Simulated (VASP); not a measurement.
# NbRu (P4/mmm) in VASP: single point with PBEsol

Aim: the single point of NbRu with PBEsol.

All numbers are computed with VASP 6.6.1; they aren't measurements. Logs are shortened: lines on timing, memory, paths and dates and some standing lists are left out, and cuts for length are marked.

### Step 1. The cell of the first run

It takes space group P4/mmm (No. 123, tetragonal). The conventional cell has a = 3.000 Å, b = 3.000 Å, c = 3.380 Å, α = 90.00°, β = 90.00°, γ = 90.00°. Within 3.6 Å of Nb (site symmetry 4/mmm) lie 8 Ru at 2.71 Å and 6 Nb at 3.00 to 3.38 Å. Ru (site symmetry 4/mmm) has 8 Nb at 2.71 Å and 6 Ru at 3.00 to 3.38 Å within 3.6 Å.

### Step 2. Single point, PBEsol

File INCAR:

```
SYSTEM = NbRu
PREC = Accurate ; ENCUT = 520
EDIFF = 1E-7 ; ISMEAR = 0
SIGMA = 0.15 ; LREAL = .False.
LASPH = .True. ; NELM = 100
ALGO = Fast ; ISIF = 2
LWAVE = .False. ; LCHARG = .False.
GGA = PS ; NBANDS = 20
```

File KPOINTS:

```
Automatic mesh
0
Gamma
  18 18 16
  0 0 0
```

File POSCAR:

```
NbRu
1.0
    3.0000000000      0.0000000000      0.0000000000
    0.0000000000      3.0000000000      0.0000000000
    0.0000000000      0.0000000000      3.3800000000
Nb Ru
1 1
Direct
    0.0000000000      0.0000000000      0.0000000000
    0.5000000000      0.5000000000      0.5000000000
```

Potentials or basis: VASP PAW PBE potentials, release 64 (Nb_sv, Ru_pv).

Started as:

```sh
$ cat potpaw_PBE.64/Nb_sv/POTCAR potpaw_PBE.64/Ru_pv/POTCAR > POTCAR
$ mpirun -np 1 vasp_std > vasp.out
```

OUTCAR:

```text
SYSTEM = NbRu
   PREC = Accurate
   ENCUT = 520
   EDIFF = 1E-7
   ISMEAR = 0
   LREAL = .False.
   LASPH = .True.
   NELM = 100
   ISIF = 2
   GGA = PS

 ion  position               nearest neighbor table
   1  0.000  0.000  0.000-   2 2.71   2 2.71   2 2.71   2 2.71   2 2.71   2 2.71   2 2.71   2 2.71

   2  0.500  0.500  0.500-   1 2.71   1 2.71   1 2.71   1 2.71   1 2.71   1 2.71   1 2.71   1 2.71

  LATTYP: Found a simple tetragonal cell.
 ALAT       =     3.0000000000
 C/A-ratio  =     1.1266666667

  Lattice vectors:

 A1 = (   3.0000000000,   0.0000000000,   0.0000000000)
 A2 = (   0.0000000000,   3.0000000000,   0.0000000000)
 A3 = (   0.0000000000,   0.0000000000,   3.3800000000)

Analysis of symmetry for initial positions (statically):
=====================================================================
 Subroutine PRICEL returns:
 Original cell was already a primitive cell.

 Routine SETGRP: Setting up the symmetry group for a
 simple tetragonal supercell.

 Subroutine GETGRP returns: Found 16 space group operations
 (whereof 16 operations were pure point group operations)
 out of a pool of 16 trial point group operations.

The static configuration has the point symmetry D_4h.

Analysis of symmetry for dynamics (positions and initial velocities):
=====================================================================
 Subroutine PRICEL returns:
 Original cell was already a primitive cell.

 Routine SETGRP: Setting up the symmetry group for a
 simple tetragonal supercell.

 Subroutine GETGRP returns: Found 16 space group operations
 (whereof 16 operations were pure point group operations)
 out of a pool of 16 trial point group operations.

The dynamic configuration has the point symmetry D_4h.

 Subroutine INISYM returns: Found 16 space group operations
 (whereof 16 operations are pure point group operations),
 and found     1 'primitive' translations

----------------------------------------------------------------------------------------

                                     Primitive cell

  volume of cell :      30.4200

  direct lattice vectors                    reciprocal lattice vectors
     3.000000000  0.000000000  0.000000000     0.333333333  0.000000000  0.000000000
     0.000000000  3.000000000  0.000000000     0.000000000  0.333333333  0.000000000
     0.000000000  0.000000000  3.380000000     0.000000000  0.000000000  0.295857988

  length of vectors
     3.000000000  3.000000000  3.380000000     0.333333333  0.333333333  0.295857988

  position of ions in fractional coordinates (direct lattice)
     0.000000000  0.000000000  0.000000000
     0.500000000  0.500000000  0.500000000

  ion indices of the primitive-cell ions
   primitive index   ion index
                 1           1
                 2           2

----------------------------------------------------------------------------------------

 KPOINTS: Automatic mesh

Automatic generation of k-mesh.
 Grid dimensions read from file:
 generate k-points for:   18   18   16

 Generating k-lattice:

  Cartesian coordinates                     Fractional coordinates (reciprocal lattice)
     0.018518519  0.000000000  0.000000000     0.055555556  0.000000000  0.000000000
     0.000000000  0.018518519  0.000000000     0.000000000  0.055555556  0.000000000
     0.000000000  0.000000000  0.018491124     0.000000000  0.000000000  0.062500000

  Length of vectors
     0.018518519  0.018518519  0.018491124

  Shift w.r.t. Gamma in fractional coordinates (k-lattice)
     0.000000000  0.000000000  0.000000000

 Subroutine IBZKPT returns following result:
 ===========================================

 Found    495 irreducible k-points:

 Following reciprocal coordinates:
            Coordinates               Weight
  0.000000  0.000000  0.000000      1.000000
  0.055556  0.000000  0.000000      4.000000
  0.111111  0.000000  0.000000      4.000000
  0.166667  0.000000  0.000000      4.000000
  0.222222  0.000000  0.000000      4.000000
  0.277778  0.000000  0.000000      4.000000
[... 16 lines left out ...]
  0.277778  0.111111  0.000000      8.000000
  0.333333  0.111111  0.000000      8.000000
 [... further k-points ...]
   k-points           NKPTS =    495   k-points in BZ     NKDIM =    495   number of bands    NBANDS=     20
   number of dos      NEDOS =    301   number of ions     NIONS =      2
   total plane-waves  NPLWV =  16128
   dimension x,y,z NGX =    24 NGY =   24 NGZ =   28
   dimension x,y,z NGXF=    48 NGYF=   48 NGZF=   56
   ions per type =               1   1
   NGX,Y,Z   is equivalent  to a cutoff of  13.30, 13.30, 13.77 a.u.
   NGXF,Y,Z  is equivalent  to a cutoff of  26.60, 26.60, 27.54 a.u.
 SYSTEM =  NbRu
   PREC   = accura    normal or accurate (medium, high low for compatibility)
   ISTART =      0    job   : 0-new  1-cont  2-samecut
   ICHARG =      2    charge: 1-file 2-atom 10-const
   ISPIN  =      1    spin polarized calculation?
   LNONCOLLINEAR =      F non collinear calculations
   LSORBIT =      F    spin-orbit coupling
   LASPH  =      T    aspherical Exc in radial PAW
   ENCUT  =  520.0 eV  38.22 Ry    6.18 a.u.   5.58  5.58  6.28*2*pi/ulx,y,z
   NELM   =    100;   NELMIN=  2; NELMDL= -5     # of ELM steps
   EDIFF  = 0.1E-06   stopping-criterion for ELM
   LREAL  =      F    real-space projection
   EDIFFG = 0.1E-05   stopping-criterion for IOM
   NSW    =      0    number of steps for IOM
   IBRION =     -1    ionic relax: 0-MD 1-quasi-New 2-CG
   NFREE  =      0    steps in history (QN), initial steepest desc. (CG)
   ISIF   =      2    stress and relaxation
   ISYM   =      2    0-nonsym 1-usesym 2-fastsym
   POTIM  = 0.5000    time-step for ionic-motion
   TEBEG  =    0.0;   TEEND  =   0.0 temperature during run
   PSTRESS=    0.0 pullay stress
   NELECT =      27.0000    total number of electrons
   NUPDOWN=      -1.0000    fix difference up-down
   EMIN   =  10.00;   EMAX   =-10.00  energy-range for DOS
   EFERMI =   0.00;   METHOD = LEGACY
   ISMEAR =     0;   SIGMA  =   0.15  broadening in eV -4-tet -1-fermi 0-gaus
   EFERMI_NEDOS =   21; number of points for ismear=-14 and -15
   IALGO  =     68    algorithm
   IMIX   =      4    mixing-type and parameters
     AMIX     =   0.40;   BMIX     =  1.00
     AMIX_MAG =   1.60;   BMIX_MAG =  1.00
  volume/ion in A,a.u.               =      15.21       102.64
  Fermi-wavevector in a.u.,A,eV,Ry     =   1.573293  2.973093 33.677844  2.475252
  Thomas-Fermi vector in A             =   2.674599
   LORBIT       =      0    0 simple, 1 ext, 2 COOP (PROOUT), +10 PAW based schemes
   GGA     = PS    functional components
   LHFCALC =     F    Hartree Fock is set to
   AEXX    =    0.0000 exact exchange contribution
   IVDW    =     0    specifies the selected vdW correction
   LEPSILON=     F    determine dielectric tensor
   LRPA    =     F    only Hartree local field effects (RPA)
 non-spin polarized calculation
 RMM-DIIS sequential band-by-band and
 Gauss-broadening in eV      SIGMA  =   0.15
  energy-cutoff  :      520.00
  volume of cell :       30.42
 maximum number of plane-waves:       836
 NGX is ok and might be reduce to    24
   NGX = 11   NGY = 11   NGZ = 13

 number of electron      27.0000001 magnetization

 Free energy of the ion-electron system (eV)
  ---------------------------------------------------
  ext. energy  EPLUGINS =         0.00000000
  ---------------------------------------------------
  free energy    TOTEN  =       -21.48005693 eV

  energy without entropy =      -21.45346593  energy(sigma->0) =      -21.46676143

 E-fermi :  12.8765     XC(G=0): -13.5668

 val. band max:       12.8756198704   @ k =   0.4444   0.0000   0.2500
 cond. band min:      12.8768363609   @ k =   0.5000   0.0556   0.2500
 fundamental gap:      0.0012164905
 Fermi energy:        12.8765456110

 k-point     1 :       0.0000    0.0000    0.0000
  band No.  band energies     occupation
      1     -42.3279      2.00000
      2     -29.9642      2.00000
      3     -29.8684      2.00000
      4     -29.8684      2.00000
      5     -18.3049      2.00000
      6     -18.1057      2.00000
[... 12 lines left out ...]
     19      19.8106      0.00000
     20      22.9335      0.00000

 k-point     2 :       0.0556    0.0000    0.0000
  band No.  band energies     occupation
      1     -42.3262      2.00000
      2     -29.9633      2.00000
      3     -29.8737      2.00000
      4     -29.8677      2.00000
      5     -18.3044      2.00000
      6     -18.1268      2.00000
[... 12 lines left out ...]
     19      20.2560      0.00000
     20      22.7037      0.00000

 k-point     3 :       0.1111    0.0000    0.0000
  band No.  band energies     occupation
      1     -42.3213      2.00000
      2     -29.9606      2.00000
      3     -29.8891      2.00000
      4     -29.8657      2.00000
      5     -18.3033      2.00000
      6     -18.1872      2.00000
[... 12 lines left out ...]
     19      21.2354      0.00000
     20      22.0824      0.00000

 k-point     4 :       0.1667    0.0000    0.0000
  band No.  band energies     occupation
      1     -42.3138      2.00000
      2     -29.9565      2.00000
      3     -29.9125      2.00000
      4     -29.8626      2.00000
      5     -18.3015      2.00000
      6     -18.2787      2.00000
[... 12 lines left out ...]
     19      21.2512      0.00000
     20      22.4170      0.00000

 k-point     5 :       0.2222    0.0000    0.0000
  band No.  band energies     occupation
      1     -42.3046      2.00000
      2     -29.9514      2.00000
      3     -29.9410      2.00000
      4     -29.8588      2.00000
      5     -18.3893      2.00000
      6     -18.2993      2.00000
[... 12 lines left out ...]
     19      20.3612      0.00000
     20      23.6910      0.00000
[... 353 lines left out ...]
      6     -18.2738      2.00000
[... 12 lines left out ...]
     19      22.0045      0.00000
     20      22.9072      0.00000

 k-point    22 :       0.2222    0.1111    0.0000
  band No.  band energies     occupation
      1     -42.2975      2.00000
      2     -29.9483      2.00000
      3     -29.9402      2.00000
      4     -29.8806      2.00000
      5     -18.3814      2.00000
      6     -18.2946      2.00000
[... 12 lines left out ...]
     19      21.0480      0.00000
     20      23.9660      0.00000

 k-point    23 :       0.2778    0.1111    0.0000
  band No.  band energies     occupation
      1     -42.2875      2.00000
      2     -29.9709      2.00000
      3     -29.9431      2.00000
      4     -29.8774      2.00000
      5     -18.4945      2.00000
      6     -18.2910      2.00000
[... 12 lines left out ...]
     19      20.1222      0.00000
     20      25.1598      0.00000

 k-point    24 :       0.3333    0.1111    0.0000
  band No.  band energies     occupation
      1     -42.2780      2.00000
      2     -29.9996      2.00000
      3     -29.9382      2.00000
      4     -29.8743      2.00000
      5     -18.5993      2.00000
      6     -18.2876      2.00000
[... 12 lines left out ...]
     19      19.3355      0.00000
     20      25.1144      0.00000

 [... further k-points ...]
[... 5 lines left out ...]
  --------------------------------------------------------------------------------------
  -------------------------------------------------------------------------------------
  Total        0.9045859      0.9045859      0.6708772      0.0000000      0.0000000      0.0000000
  in kB       47.6432265     47.6432265     35.3341283      0.0000000      0.0000000      0.0000000
  external PRESSURE =      43.5401938 kB  Pullay stress =       0.0000000 kB

 VOLUME and BASIS-vectors are now :
 -----------------------------------------------------------------------------
  energy-cutoff  :      520.00
  volume of cell :       30.42
      direct lattice vectors                 reciprocal lattice vectors
     3.000000000  0.000000000  0.000000000     0.333333333  0.000000000  0.000000000
     0.000000000  3.000000000  0.000000000     0.000000000  0.333333333  0.000000000
     0.000000000  0.000000000  3.380000000     0.000000000  0.000000000  0.295857988

 POSITION                                       TOTAL-FORCE (eV/Angst)
 -----------------------------------------------------------------------------------
      0.00000      0.00000      0.00000         0.000000      0.000000      0.000000
      1.50000      1.50000      1.69000         0.000000      0.000000      0.000000
 -----------------------------------------------------------------------------------
    total drift:                                0.000000      0.000000     -0.000000

  FREE ENERGIE OF THE ION-ELECTRON SYSTEM (eV)
  ---------------------------------------------------
  free  energy   TOTEN  =       -21.4800569323 eV

  energy  without entropy=      -21.4534659254  energy(sigma->0) =      -21.46676143
```

Wall time 10 min (1 thread of Intel Xeon 8259CL, shared host); peak memory 0.4 GiB.

What came out:

| Quantity | Value |
| --- | --- |
| Free energy | -21.4801 eV |
| Pressure | 4.4 GPa |
| Band gap on the k mesh | zero (an odd number of electrons rules out a gap without spin polarisation) |

Levels at points of the mesh, in eV from the Fermi level:
```tsv
k point	band 9	band 10	band 11	band 12	band 13	band 14	band 15	band 16	band 17	band 18
(0.00, 0.00, 0.00)	-5.94	-5.68	-2.36	-2.36	-1.34	0.25	1.74	3.86	4.06	4.06
(0.50, 0.00, 0.00)	-3.73	-3.55	-2.51	-2.15	-1.84	-1.11	-0.93	0.26	1.98	2.16
(0.50, 0.50, 0.00)	-5.69	-4.67	-4.67	0.54	1.32	2.13	2.13	2.89	4.42	4.42
(0.00, 0.00, 0.50)	-4.38	-3.96	-2.66	-1.63	-1.63	-0.64	0.19	0.62	0.62	2.60
(0.50, 0.00, 0.50)	-5.52	-3.41	-3.39	-0.88	0.77	0.78	1.13	1.32	3.71	4.01
(0.50, 0.50, 0.50)	-3.31	-3.15	-3.15	-2.55	-2.55	-0.26	0.58	3.22	4.49	7.98
```

Caveat: the cell stands under pressure; the PAW data sets were made with another functional, which shifts forces and pressure a little.
